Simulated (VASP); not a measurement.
# Si (Imma) in VASP: notebook, part 2 of 2

VASP 6.6.1. Earlier steps stand in the parts before.

## Step 3: Relaxation of shape and atoms at fixed volume, PBE

The input, INCAR:

```
ALGO     = Normal         # electronic algorithm
EDIFF    = 1E-7           # SCF threshold, eV
EDIFFG   = -0.01          # ionic threshold
ENCUT    = 500            # plane-wave cutoff, eV
GGA      = PE             # functional
GGA_COMPAT= False        
IBRION   = 2              # ionic algorithm
ISIF     = 4              # what is computed and relaxed
ISMEAR   = 0              # smearing method
LASPH    = True           # aspherical terms in the spheres
LCHARG   = False          # write CHGCAR
LREAL    = False          # projectors in reciprocal space
LWAVE    = False          # write WAVECAR
NELM     = 120            # most SCF steps
NELMIN   = 4            
NSW      = 60             # ionic steps
PREC     = Accurate       # precision mode
SIGMA    = 0.05           # smearing width, eV
```

The input, KPOINTS:

```
k-points
0
Gamma
  13 13 13
```

The input, POSCAR:

```
Si
1.0
   -2.2510000000      2.3685000000      1.2750000000
    2.2510000000     -2.3685000000      1.2750000000
    2.2510000000      2.3685000000     -1.2750000000
Si
2
Direct
    0.8070000000      0.0570000000      0.7500000000
    0.1930000000      0.9430000000      0.2500000000
```

Potentials or basis: VASP PAW PBE potentials, release 64 (Si).

On the command line:

```sh
$ cat potpaw_PBE.64/Si/POTCAR > POTCAR
$ mpirun -np 1 vasp_std > vasp.out
```

OUTCAR:

```text
EDIFF = 1E-7
   EDIFFG = -0.01
   ENCUT = 500
   GGA = PE
   IBRION = 2
   ISIF = 4
   ISMEAR = 0
   LASPH = True
   LREAL = False
   NELM = 120
   NELMIN = 4
   NSW = 60
   PREC = Accurate

 ion  position               nearest neighbor table
   1  0.807  0.057  0.750-   2 2.39   2 2.39   2 2.46   2 2.46   2 2.74   2 2.74
   2  0.193  0.943  0.250-   1 2.39   1 2.39   1 2.46   1 2.46   1 2.74   1 2.74

  LATTYP: Found a body centered orthorhombic cell.
 ALAT       =     2.5500000000
 B/A-ratio  =     1.7654901961
 C/A-ratio  =     1.8576470588

  Lattice vectors:

 A1 = (   2.2510000000,  -2.3685000000,   1.2750000000)
 A2 = (  -2.2510000000,  -2.3685000000,  -1.2750000000)
 A3 = (   2.2510000000,   2.3685000000,  -1.2750000000)

Analysis of symmetry for initial positions (statically):
[... 367 lines left out ...]
  energy without entropy =      -10.11707644  energy(sigma->0) =      -10.11764257

 E-fermi :  10.6989     XC(G=0): -11.3796

 val. band max:       10.6983776831   @ k =   0.4615  -0.0769   0.0769
 cond. band min:      10.6991641346   @ k =   0.1538   0.1538   0.0000
 fundamental gap:      0.0007864515
 Fermi energy:        10.6988798888

 k-point     1 :       0.0000    0.0000    0.0000
  band No.  band energies     occupation
      1      -4.1299      2.00000
      2       7.5483      2.00000
      3       8.4787      2.00000
      4       9.0576      2.00000
      5      11.8398      0.00000
      6      18.2260      0.00000
      7      19.1617      0.00000
      8      20.2939      0.00000
[... 243 lines left out ...]
 k-point    24 :       0.2308    0.1538    0.0000
  band No.  band energies     occupation
      1      -0.3725      2.00000
      2       7.4637      2.00000
      3       7.5980      2.00000
      4       9.3628      2.00000
      5      10.9833      0.00000
      6      13.4739      0.00000
      7      14.2403      0.00000
      8      14.6979      0.00000

 [... further k-points ...]
[... 5 lines left out ...]
  --------------------------------------------------------------------------------------
  -------------------------------------------------------------------------------------
  Total        2.3751613      2.3753170      2.3643063      0.0000000     -0.0000000      0.0000000
  in kB      139.9537805    139.9629559    139.3141627      0.0000000     -0.0000000      0.0000000
  external PRESSURE =     139.7436330 kB  Pullay stress =       0.0000000 kB
[... 17 lines left out ...]
  FREE ENERGIE OF THE ION-ELECTRON SYSTEM (eV)
  ---------------------------------------------------
  free  energy   TOTEN  =       -10.1182086990 eV

  energy  without entropy=      -10.1170764444  energy(sigma->0) =      -10.11764257

 reached required accuracy - stopping structural energy minimisation
```

OSZICAR:

```text
N       E                     dE             d eps       ncg     rms          rms(c)
DAV:   1     0.384885136835E+01    0.38489E+01   -0.34596E+03  5488   0.816E+02
DAV:   2    -0.995877025445E+01   -0.13808E+02   -0.13360E+02  7960   0.763E+01
[... 136 lines left out ...]
  19 F= -.10118201E+02 E0= -.10117629E+02  d E =-.291501E-04
       N       E                     dE             d eps       ncg     rms          rms(c)
DAV:   1    -0.101182176223E+02   -0.16987E-04   -0.41757E-04  7296   0.124E-01    0.147E-02
DAV:   2    -0.101182113081E+02    0.63142E-05   -0.11750E-05  6728   0.279E-02    0.757E-03
DAV:   3    -0.101182086769E+02    0.26312E-05   -0.74862E-06  7360   0.161E-02    0.764E-04
DAV:   4    -0.101182086990E+02   -0.22139E-07   -0.32263E-07  6000   0.487E-03
  20 F= -.10118209E+02 E0= -.10117643E+02  d E =-.371793E-04
```

Wall time 6.3 min (1 thread of Intel Xeon 6975P-C (Granite Rapids), shared host); peak memory 0.18 GiB.

Results:

| Property | Result |
| --- | --- |
| Free energy | -10.1182 eV |
| Energy gained by relaxing | 4.8 meV/atom |
| Ionic steps | 20 |
| Pressure after relaxing | 14.0 GPa |
| Band gap on the k mesh | zero (band 4 reaches 14.09 eV, above the bottom of band 5 at 6.36 eV) |

The path:
```
step  energy change (eV)  largest force (eV/Å)  pressure (GPa)  volume (Å³)
   1              0.0000                0.0072           15.68        27.19
   2             -0.0017                0.0514           15.43        27.19
   3             -0.0022                0.0338           15.49        27.19
   4             -0.0022                0.0316           15.50        27.19
   5             -0.0024                0.0388           15.51        27.19
   6             -0.0026                0.0523           15.50        27.19
   7             -0.0028                0.0532           15.46        27.19
   8             -0.0031                0.0568           15.35        27.19
   9             -0.0037                0.0627           15.13        27.19
  10             -0.0049                0.0647           14.79        27.19
  11             -0.0052                0.0618           14.75        27.19
  12             -0.0059                0.0539           14.65        27.19
  13             -0.0072                0.0415           14.46        27.19
  14             -0.0088                0.0182           14.18        27.19
  15             -0.0091                0.0001           14.03        27.19
  16             -0.0096                0.0014           13.98        27.19
  17             -0.0096                0.0017           13.98        27.19
  18             -0.0096                0.0019           13.98        27.19
  19             -0.0097                0.0018           13.97        27.19
  20             -0.0097                0.0018           13.97        27.19
```

Final structure:
```
Si
1.0
    -2.21080    2.40968    1.27600
     2.21080   -2.40968    1.27600
     2.21080    2.40968   -1.27600
Si
2
Direct
  0.74492 0.99492 0.75000
  0.25508 0.00508 0.25000
```

Levels at points of the mesh, in eV from the Fermi level:
| k point | band 1 | band 2 | band 3 | band 4 | band 5 | band 6 | band 7 | band 8 |
| --- | --- | --- | --- | --- | --- | --- | --- | --- |
| (0.00, 0.00, 0.00) | -14.83 | -3.15 | -2.22 | -1.64 | 1.14 | 7.53 | 8.46 | 9.60 |
